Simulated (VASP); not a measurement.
## Li7Bi4O10 (a cell with a defect): single point with LDA

System: Li7Bi4O10 (a cell with a defect).

```xyz
21
Lattice="5.5408 0.0000 0.0000 2.3951 7.3086 0.0000 2.6664 -0.7694 7.4826" Properties=species:S:1:pos:R:3 pbc="T T T"
Li    3.4094    1.0246    4.0063
Li    1.9999   -0.0913    2.6590
Li    3.9053    4.5111    5.0002
Li    3.2061    3.9055    7.8595
Li    6.8928    2.1727    2.1900
Li    8.8790    6.7865    4.6012
Li    6.7807    5.4372    3.5485
Bi    6.6212    5.8820    6.5378
Bi    4.0145    4.1468    2.0792
Bi    6.4118    2.2594    5.5613
Bi    4.2340    0.7316    0.9192
O     8.2967    3.1466    6.2558
O     4.0612    2.0737    2.6035
O     4.6082   -0.4756    4.8164
O     3.3528    5.8032    3.3273
O     9.8732    6.0191    6.2280
O     0.7886    0.7280    0.8700
O     7.2217    1.2669    3.9944
O     5.9731    6.4012    1.8894
O     5.9701    3.9367    4.5018
O     2.1915    3.4824    1.1845
```

```
Program                : VASP 6.6.1
Task                   : single point
Functional             : LDA
Potentials or basis    : VASP PAW LDA potentials, release 64 (Li_sv, Bi_d, O)
Cutoff                 : 520 eV
k mesh                 : 2 × 1 × 1
Occupations            : fermi-dirac, width 0.05 eV
Spin                   : no spin polarisation
Dipole correction      : no
Charge                 : -1
Further INCAR settings : LREAL = Auto; ALGO = Normal; EDIFF = 1e-07; NBANDS = 86; NELECT = 142.0
```

```
Largest force : 3.704 eV/Å
```

Forces in eV/Å, atoms in the order of the input:
```
Li   1.239  0.009  0.597
Li  -0.792 -0.609 -0.617
Li   0.342  0.061  0.729
Li   1.448 -0.081 -0.139
Li   0.020  0.028 -0.083
Li   0.072  1.236  1.690
Li   0.275  0.246 -0.446
Bi  -2.900 -0.004  0.328
Bi  -1.468  0.216 -0.640
Bi   1.061  0.927  1.038
Bi   0.511  0.382 -2.298
O   -1.419  0.105 -0.611
O    0.525 -0.201  0.858
O   -0.457  0.955  0.264
O    0.304 -3.313 -1.628
O    1.080 -0.344  0.171
O    0.715 -0.379  0.561
O   -0.154 -0.839 -1.110
O   -0.496 -0.821  0.811
O   -0.518  1.043 -0.096
O    0.610  1.382  0.621
```

Levels at points of the mesh, in eV from the Fermi level:
| k point | band 67 | band 68 | band 69 | band 70 | band 71 | band 72 | band 73 | band 74 | band 75 | band 76 |
| --- | --- | --- | --- | --- | --- | --- | --- | --- | --- | --- |
| (0.00, 0.00, 0.00) | -1.59 | -1.47 | -1.43 | -1.32 | -1.05 | 1.33 | 1.99 | 2.72 | 2.82 | 3.44 |
| (0.50, 0.00, 0.00) | -1.62 | -1.53 | -1.46 | -1.23 | -0.98 | 0.97 | 1.39 | 1.94 | 2.32 | 2.72 |

It took 2.7 min on 1 thread of Intel Xeon 8259CL, with other jobs on the host, peak memory 0.3 GiB.

Caveat: the k points lie up to 0.86 Å⁻¹ apart, too coarse for converged energies, forces and pressures; the cell carries a net charge on a neutralising background, which shifts energy and pressure; the cell is charged against a uniform background, so pressure and absolute levels hang on convention; spin-orbit coupling is left out, which moves the levels of the heavy elements.
